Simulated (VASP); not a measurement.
# MgF2 (Sellaite): NMR shieldings, part 4 of 5

Wanted: the shieldings and field gradients at the nuclei of MgF2 (Sellaite). The cell is of the rutile type, one of the forms listed for this formula, which need not be the common one. The start is a cell from a database of measured crystal structures.

VASP 6.6.1, plane waves and PAW; the level of theory is named at each step.

So far. Step 2 (Ground state): The cell has a gap of 7.09 eV on this mesh and a pressure of +3.7 GPa, which holds the misfit of the given cell and coordinates with this functional, and any error of cutoff, mesh and data sets.

## Step 4: Another functional

This step: chemical shifts by linear response (GIPAW), LDA; plane waves and PAW (Mg, F) (VASP 6.6.1).

The functional is changed, to see how much the shieldings depend on it.

Contents of INCAR:

```
SYSTEM = MgF2
PREC = Accurate
ENCUT = 560
EDIFF = 1E-09
NELM = 100
ISMEAR = 0
SIGMA = 0.01
LREAL = .FALSE.
ALGO = Normal
GGA = CA
NBANDS = 22
LWAVE = .FALSE.
LCHARG = .FALSE.
KPAR = 2
LCHIMAG = .TRUE.
LEFG = .TRUE.
DQ = 0.001
ICHIBARE = 1
LNMR_SYM_RED = .TRUE.
```

Contents of POSCAR:

```
MgF2
1.0
    4.6250000000      0.0000000000      0.0000000000
    0.0000000000      4.6250000000      0.0000000000
    0.0000000000      0.0000000000      3.0520000000
Mg F
2 4
Direct
    0.5000000000      0.5000000000      0.5000000000
    0.0000000000      0.0000000000      0.0000000000
    0.8030000000      0.1970000000      0.5000000000
    0.6970000000      0.6970000000      0.0000000000
    0.1970000000      0.8030000000      0.5000000000
    0.3030000000      0.3030000000      0.0000000000
```

Contents of KPOINTS:

```
Automatic mesh
0
Gamma
4 4 8
0 0 0
```

Potentials, in the order of the species: Mg and F (PBE family, release 64).

On the command line:

```console
$ mpirun -np 2 vasp_std
```

Log:

```text
[banner, memory and clock lines left out]
running    2 mpi-ranks, on    1 nodes
 distrk:  each k-point on    1 cores,    2 groups
 distr:  one band on    1 cores,    1 groups

 POSCAR found type information on POSCAR MgF
 POSCAR found :  2 types and       6 ions
|                                                                             |
|               ----> ADVICE to this user running VASP <----                  |
|                                                                             |
|     You enforced a specific xc type in the INCAR file but a different       |
|     [... a line on the potential file left out ...]
|     I HOPE YOU KNOW WHAT YOU ARE DOING!                                     |
|                                                                             |

 LDA part: xc-table for (Slater(with rela. corr.)+CA(PZ))
 , standard interpolation
 POSCAR, INCAR and KPOINTS ok, starting setup
 FFT: planning ... GRIDC
 FFT: planning ... GRID_SOFT
 FFT: planning ... GRID
 WAVECAR not read
 entering main loop
       N       E                     dE             d eps       ncg     rms          rms(c)
DAV:   1     0.184048887979E+03    0.18405E+03   -0.19209E+04  1400   0.147E+03
DAV:   2    -0.274816755507E+02   -0.21153E+03   -0.20495E+03  1678   0.316E+02
DAV:   3    -0.369025939840E+02   -0.94209E+01   -0.93794E+01  1614   0.661E+01
DAV:   4    -0.369657321223E+02   -0.63138E-01   -0.63130E-01  1500   0.611E+00
DAV:   5    -0.369660745121E+02   -0.34239E-03   -0.34238E-03  1602   0.454E-01    0.857E+00
DAV:   6    -0.348991429148E+02    0.20669E+01   -0.74355E+00  1536   0.201E+01    0.291E+00
DAV:   7    -0.348517990883E+02    0.47344E-01   -0.78545E-02  1386   0.202E+00    0.177E+00
DAV:   8    -0.348269838155E+02    0.24815E-01   -0.33264E-02  1596   0.207E+00    0.167E-01
DAV:   9    -0.348269209718E+02    0.62844E-04   -0.19215E-03  1554   0.335E-01    0.668E-02
DAV:  10    -0.348269422586E+02   -0.21287E-04   -0.16100E-04  1530   0.107E-01    0.421E-03
DAV:  11    -0.348269422120E+02    0.46603E-07   -0.34509E-06  1536   0.147E-02    0.198E-03
DAV:  12    -0.348269422369E+02   -0.24871E-07   -0.68792E-08  1554   0.205E-03    0.112E-03
DAV:  13    -0.348269422253E+02    0.11582E-07   -0.82487E-08  1602   0.241E-03    0.205E-04
DAV:  14    -0.348269422252E+02    0.50022E-10   -0.78067E-09  1506   0.743E-04
ion   1
     0.0000000    -0.2905304     0.0000000     0.3395347     0.0000000    -0.0000000
     0.0000337    -0.2905304     0.0000000     0.3395347     0.0000000    -0.0000000
     0.0000464    -0.2905304     0.0000000     0.3395347     0.0000000    -0.0000000
     0.0000638    -0.2905304     0.0000000     0.3395347     0.0000000    -0.0000000
     0.0000879    -0.2905304     0.0000000     0.3395347     0.0000000    -0.0000000

     0.0000000    -3.7265346     0.0000000     4.1663336     0.0000000    -0.0000000
     0.0000337    -3.7265308     0.0000000     4.1663293     0.0000000    -0.0000000
     0.0000464    -3.7265283     0.0000000     4.1663266     0.0000000    -0.0000000
     0.0000638    -3.7265243     0.0000000     4.1663220     0.0000000    -0.0000000
     0.0000879    -3.7265175     0.0000000     4.1663144     0.0000000    -0.0000000

ion   2
     0.0000000     0.2905304     0.0000000     0.3395347     0.0000000     0.0000000
     0.0000337     0.2905304     0.0000000     0.3395347     0.0000000     0.0000000
     0.0000464     0.2905304     0.0000000     0.3395347     0.0000000     0.0000000
     0.0000638     0.2905304     0.0000000     0.3395347     0.0000000     0.0000000
     0.0000879     0.2905304     0.0000000     0.3395347     0.0000000     0.0000000

     0.0000000     3.7265346     0.0000000     4.1663336     0.0000000     0.0000000
     0.0000337     3.7265308     0.0000000     4.1663293     0.0000000     0.0000000
     0.0000464     3.7265283     0.0000000     4.1663266     0.0000000     0.0000000
     0.0000638     3.7265243     0.0000000     4.1663220     0.0000000     0.0000000
     0.0000879     3.7265175     0.0000000     4.1663144     0.0000000     0.0000000

ion   3
     0.0000000     7.5557536     0.0000000    -3.0039605    -0.0000000     0.0000000
     0.0000310     7.5557535     0.0000000    -3.0039605    -0.0000000     0.0000000
     0.0000427     7.5557535     0.0000000    -3.0039605    -0.0000000     0.0000000
     0.0000588     7.5557533     0.0000000    -3.0039604    -0.0000000     0.0000000
     0.0000810     7.5557531     0.0000000    -3.0039603    -0.0000000     0.0000000

     0.0000000    34.6357835     0.0000000   -12.6692761    -0.0000000     0.0000000
     0.0000310    34.6357695     0.0000000   -12.6692711    -0.0000000     0.0000000
     0.0000427    34.6357603     0.0000000   -12.6692678    -0.0000000     0.0000000
     0.0000588    34.6357446     0.0000000   -12.6692622    -0.0000000     0.0000000
     0.0000810    34.6357184     0.0000000   -12.6692529    -0.0000000     0.0000000

ion   4
     0.0000000    -7.5557536    -0.0000000    -3.0039605     0.0000000     0.0000000
     0.0000310    -7.5557535    -0.0000000    -3.0039605     0.0000000     0.0000000
     0.0000427    -7.5557535    -0.0000000    -3.0039605     0.0000000     0.0000000
     0.0000588    -7.5557533    -0.0000000    -3.0039604     0.0000000     0.0000000
     0.0000810    -7.5557531    -0.0000000    -3.0039603     0.0000000     0.0000000

     0.0000000   -34.6357835    -0.0000000   -12.6692761     0.0000000     0.0000000
     0.0000310   -34.6357695    -0.0000000   -12.6692711     0.0000000     0.0000000
     0.0000427   -34.6357603    -0.0000000   -12.6692678     0.0000000     0.0000000
     0.0000588   -34.6357446    -0.0000000   -12.6692622     0.0000000     0.0000000
     0.0000810   -34.6357184    -0.0000000   -12.6692529     0.0000000     0.0000000

ion   5
     0.0000000     7.5557536     0.0000000    -3.0039605    -0.0000000     0.0000000
     0.0000310     7.5557535     0.0000000    -3.0039605    -0.0000000     0.0000000
     0.0000427     7.5557535     0.0000000    -3.0039605    -0.0000000     0.0000000
     0.0000588     7.5557533     0.0000000    -3.0039604    -0.0000000     0.0000000
     0.0000810     7.5557531     0.0000000    -3.0039603    -0.0000000     0.0000000

     0.0000000    34.6357835     0.0000000   -12.6692761    -0.0000000     0.0000000
     0.0000310    34.6357695     0.0000000   -12.6692711    -0.0000000     0.0000000
     0.0000427    34.6357603     0.0000000   -12.6692678    -0.0000000     0.0000000
     0.0000588    34.6357446     0.0000000   -12.6692622    -0.0000000     0.0000000
     0.0000810    34.6357184     0.0000000   -12.6692529    -0.0000000     0.0000000

ion   6
[...]
RLQ:   8    -0.209390418916E+01   -0.56119E-09   -0.97504E-10   991   0.987E-05
BDIR= 3  IDIR= 1  IQ= -1
DAV:   1    -0.501575025264E+03   -0.50158E+03   -0.32059E-02  1500   0.118E+00
DAV:   2    -0.501575167378E+03   -0.14211E-03   -0.14211E-03  1506   0.252E-01
DAV:   3    -0.501575167752E+03   -0.37344E-06   -0.37350E-06  1560   0.132E-02
DAV:   4    -0.501575167755E+03   -0.29381E-08   -0.29234E-08  1572   0.115E-03
DAV:   5    -0.501575167755E+03   -0.11215E-09   -0.31226E-10  1076   0.112E-04
       N       E                     dE             d eps       ncg     rms
RMM:   1    -0.999744108842E+02   -0.99974E+02   -0.95078E+01  2207   0.588E+01
RMM:   2    -0.101401359312E+03   -0.14269E+01   -0.33140E+00  2415   0.658E+00
RMM:   3    -0.101503083947E+03   -0.10172E+00   -0.59307E-02  2440   0.941E-01
RMM:   4    -0.101505108249E+03   -0.20243E-02   -0.48885E-03  2460   0.190E-01
RMM:   5    -0.101505301238E+03   -0.19299E-03   -0.14295E-04  2474   0.378E-02
RMM:   6    -0.101505307085E+03   -0.58469E-05   -0.14484E-05  2180   0.887E-03
RMM:   7    -0.101505307779E+03   -0.69435E-06   -0.57403E-07  1922   0.196E-03
RMM:   8    -0.101505307807E+03   -0.27518E-07   -0.65782E-08  1670   0.502E-04
RMM:   9    -0.101505307811E+03   -0.38299E-08   -0.38759E-09  1332   0.142E-04
RMM:  10    -0.101505307811E+03   -0.21848E-09   -0.62780E-10  1123   0.694E-05
BDIR= 3  IDIR= 1  IQ=  0
DAV:   1    -0.501575351664E+03   -0.50158E+03   -0.17654E-09   962   0.336E-04
DAV:   2    -0.501575351664E+03    0.86573E-10   -0.75868E-11   888   0.653E-05
       N       E                     dE             d eps       ncg     rms
RMM:   1    -0.999723506221E+02   -0.99972E+02   -0.95048E+01  2208   0.588E+01
RMM:   2    -0.101397965728E+03   -0.14256E+01   -0.33085E+00  2414   0.658E+00
RMM:   3    -0.101499194586E+03   -0.10123E+00   -0.58956E-02  2438   0.940E-01
RMM:   4    -0.101501198020E+03   -0.20034E-02   -0.48351E-03  2443   0.189E-01
RMM:   5    -0.101501388114E+03   -0.19009E-03   -0.14061E-04  2454   0.377E-02
RMM:   6    -0.101501393827E+03   -0.57129E-05   -0.14164E-05  2139   0.882E-03
RMM:   7    -0.101501394503E+03   -0.67547E-06   -0.55455E-07  1862   0.194E-03
RMM:   8    -0.101501394529E+03   -0.26375E-07   -0.63203E-08  1609   0.497E-04
RMM:   9    -0.101501394533E+03   -0.36602E-08   -0.36678E-09  1239   0.140E-04
RMM:  10    -0.101501394533E+03   -0.20520E-09   -0.59038E-10  1016   0.693E-05
BDIR= 3  IDIR= 1  IQ=  1
DAV:   1    -0.501575401061E+03   -0.50158E+03   -0.32064E-02  1512   0.118E+00
DAV:   2    -0.501575543284E+03   -0.14222E-03   -0.14222E-03  1506   0.252E-01
DAV:   3    -0.501575543660E+03   -0.37622E-06   -0.37622E-06  1566   0.132E-02
DAV:   4    -0.501575543663E+03   -0.30340E-08   -0.29458E-08  1566   0.115E-03
DAV:   5    -0.501575543663E+03   -0.89244E-11   -0.30983E-10  1082   0.112E-04
       N       E                     dE             d eps       ncg     rms
RMM:   1    -0.999695315658E+02   -0.99970E+02   -0.95021E+01  2208   0.588E+01
RMM:   2    -0.101393967720E+03   -0.14244E+01   -0.33033E+00  2414   0.658E+00
RMM:   3    -0.101494729535E+03   -0.10076E+00   -0.58643E-02  2439   0.940E-01
RMM:   4    -0.101496714378E+03   -0.19848E-02   -0.47854E-03  2461   0.189E-01
RMM:   5    -0.101496901833E+03   -0.18745E-03   -0.13848E-04  2475   0.376E-02
RMM:   6    -0.101496907427E+03   -0.55933E-05   -0.13882E-05  2180   0.878E-03
RMM:   7    -0.101496908086E+03   -0.65889E-06   -0.53651E-07  1922   0.193E-03
RMM:   8    -0.101496908111E+03   -0.25318E-07   -0.60951E-08  1670   0.493E-04
RMM:   9    -0.101496908114E+03   -0.35113E-08   -0.34689E-09  1330   0.139E-04
RMM:  10    -0.101496908115E+03   -0.19244E-09   -0.55547E-10  1121   0.688E-05
BDIR= 3  IDIR= 2  IQ= -1
DAV:   1    -0.501576162545E+03   -0.50158E+03   -0.31588E-02  1500   0.118E+00
DAV:   2    -0.501576299809E+03   -0.13726E-03   -0.13726E-03  1524   0.245E-01
DAV:   3    -0.501576300146E+03   -0.33654E-06   -0.33647E-06  1548   0.127E-02
DAV:   4    -0.501576300148E+03   -0.24897E-08   -0.25804E-08  1590   0.108E-03
DAV:   5    -0.501576300148E+03   -0.55024E-10   -0.28290E-10  1066   0.107E-04
       N       E                     dE             d eps       ncg     rms
RMM:   1    -0.100409640749E+03   -0.10041E+03   -0.97102E+01  2260   0.590E+01
RMM:   2    -0.101577437262E+03   -0.11678E+01   -0.27595E+00  2470   0.620E+00
RMM:   3    -0.101654397742E+03   -0.76960E-01   -0.43543E-02  2485   0.853E-01
RMM:   4    -0.101655855027E+03   -0.14573E-02   -0.35045E-03  2499   0.168E-01
RMM:   5    -0.101655989982E+03   -0.13495E-03   -0.10832E-04  2496   0.344E-02
RMM:   6    -0.101655994679E+03   -0.46971E-05   -0.11084E-05  2183   0.815E-03
RMM:   7    -0.101655995224E+03   -0.54498E-06   -0.54087E-07  1912   0.191E-03
RMM:   8    -0.101655995251E+03   -0.27143E-07   -0.63107E-08  1690   0.504E-04
RMM:   9    -0.101655995254E+03   -0.36764E-08   -0.40994E-09  1358   0.150E-04
RMM:  10    -0.101655995255E+03   -0.23385E-09   -0.65945E-10  1155   0.725E-05
BDIR= 3  IDIR= 2  IQ=  0
DAV:   1    -0.501575351664E+03   -0.50158E+03   -0.17653E-09   962   0.336E-04
DAV:   2    -0.501575351664E+03   -0.37858E-10   -0.79383E-11   888   0.653E-05
       N       E                     dE             d eps       ncg     rms
RMM:   1    -0.100410847179E+03   -0.10041E+03   -0.97115E+01  2262   0.590E+01
RMM:   2    -0.101579259329E+03   -0.11684E+01   -0.27598E+00  2470   0.620E+00
RMM:   3    -0.101656080561E+03   -0.76821E-01   -0.43363E-02  2483   0.853E-01
RMM:   4    -0.101657527174E+03   -0.14466E-02   -0.34848E-03  2481   0.168E-01
RMM:   5    -0.101657660890E+03   -0.13372E-03   -0.10682E-04  2478   0.342E-02
RMM:   6    -0.101657665499E+03   -0.46096E-05   -0.10900E-05  2161   0.810E-03
RMM:   7    -0.101657666033E+03   -0.53353E-06   -0.52600E-07  1876   0.189E-03
RMM:   8    -0.101657666059E+03   -0.26241E-07   -0.61112E-08  1654   0.498E-04
RMM:   9    -0.101657666063E+03   -0.35413E-08   -0.39226E-09  1313   0.148E-04
RMM:  10    -0.101657666063E+03   -0.22226E-09   -0.62586E-10  1116   0.720E-05
BDIR= 3  IDIR= 2  IQ=  1
DAV:   1    -0.501574257873E+03   -0.50157E+03   -0.31592E-02  1512   0.118E+00
DAV:   2    -0.501574395215E+03   -0.13734E-03   -0.13734E-03  1518   0.245E-01
DAV:   3    -0.501574395552E+03   -0.33755E-06   -0.33759E-06  1554   0.127E-02
DAV:   4    -0.501574395555E+03   -0.25866E-08   -0.25895E-08  1584   0.108E-03
DAV:   5    -0.501574395555E+03    0.73555E-10   -0.27759E-10  1078   0.107E-04
       N       E                     dE             d eps       ncg     rms
RMM:   1    -0.100411516453E+03   -0.10041E+03   -0.97125E+01  2261   0.590E+01
RMM:   2    -0.101580460303E+03   -0.11689E+01   -0.27599E+00  2470   0.620E+00
RMM:   3    -0.101657135059E+03   -0.76675E-01   -0.43182E-02  2485   0.852E-01
RMM:   4    -0.101658571073E+03   -0.14360E-02   -0.34650E-03  2499   0.168E-01
RMM:   5    -0.101658703562E+03   -0.13249E-03   -0.10541E-04  2496   0.341E-02
RMM:   6    -0.101658708091E+03   -0.45288E-05   -0.10729E-05  2185   0.806E-03
RMM:   7    -0.101658708613E+03   -0.52267E-06   -0.51236E-07  1909   0.188E-03
RMM:   8    -0.101658708639E+03   -0.25426E-07   -0.59258E-08  1686   0.495E-04
RMM:   9    -0.101658708642E+03   -0.34165E-08   -0.37651E-09  1356   0.147E-04
RMM:  10    -0.101658708642E+03   -0.21160E-09   -0.59255E-10  1157   0.719E-05
       N       E                     dE             d eps       ncg     rms
RLQ:   1    -0.198993749932E+01   -0.19899E+01   -0.22454E+00  1776   0.599E+00
RLQ:   2    -0.205143492334E+01   -0.61497E-01   -0.10377E-01  2266   0.105E+00
RLQ:   3    -0.205324166409E+01   -0.18067E-02   -0.27144E-03  2233   0.143E-01
RLQ:   4    -0.205331956577E+01   -0.77902E-04   -0.11626E-04  2099   0.285E-02
RLQ:   5    -0.205332356284E+01   -0.39971E-05   -0.70135E-06  1766   0.588E-03
RLQ:   6    -0.205332385662E+01   -0.29377E-06   -0.48510E-07  1620   0.140E-03
RLQ:   7    -0.205332387702E+01   -0.20402E-07   -0.36689E-08  1274   0.337E-04
RLQ:   8    -0.205332387887E+01   -0.18482E-08   -0.29968E-09   945   0.110E-04
RLQ:   9    -0.205332387899E+01   -0.12397E-09   -0.24547E-10   724   0.605E-05
```

Wall time 10 min (2 MPI ranks of AMD EPYC 7R43, shared host); peak memory 0.66 GiB.

(Part 4 of 5 ends here.)

[Lines on the potential files, build, host, timing and source positions are cut from VASP's logs without a mark.]

[Logs are printed without paths, hosts, clocks, repeated set-up lines and the standing remarks that a program may print on its own settings, such as how far it seeks lower states.]

[Hosts, paths, dates, database ids (printed as entryN), source tags and the programs' standing remarks are cut or masked in the printed files.]
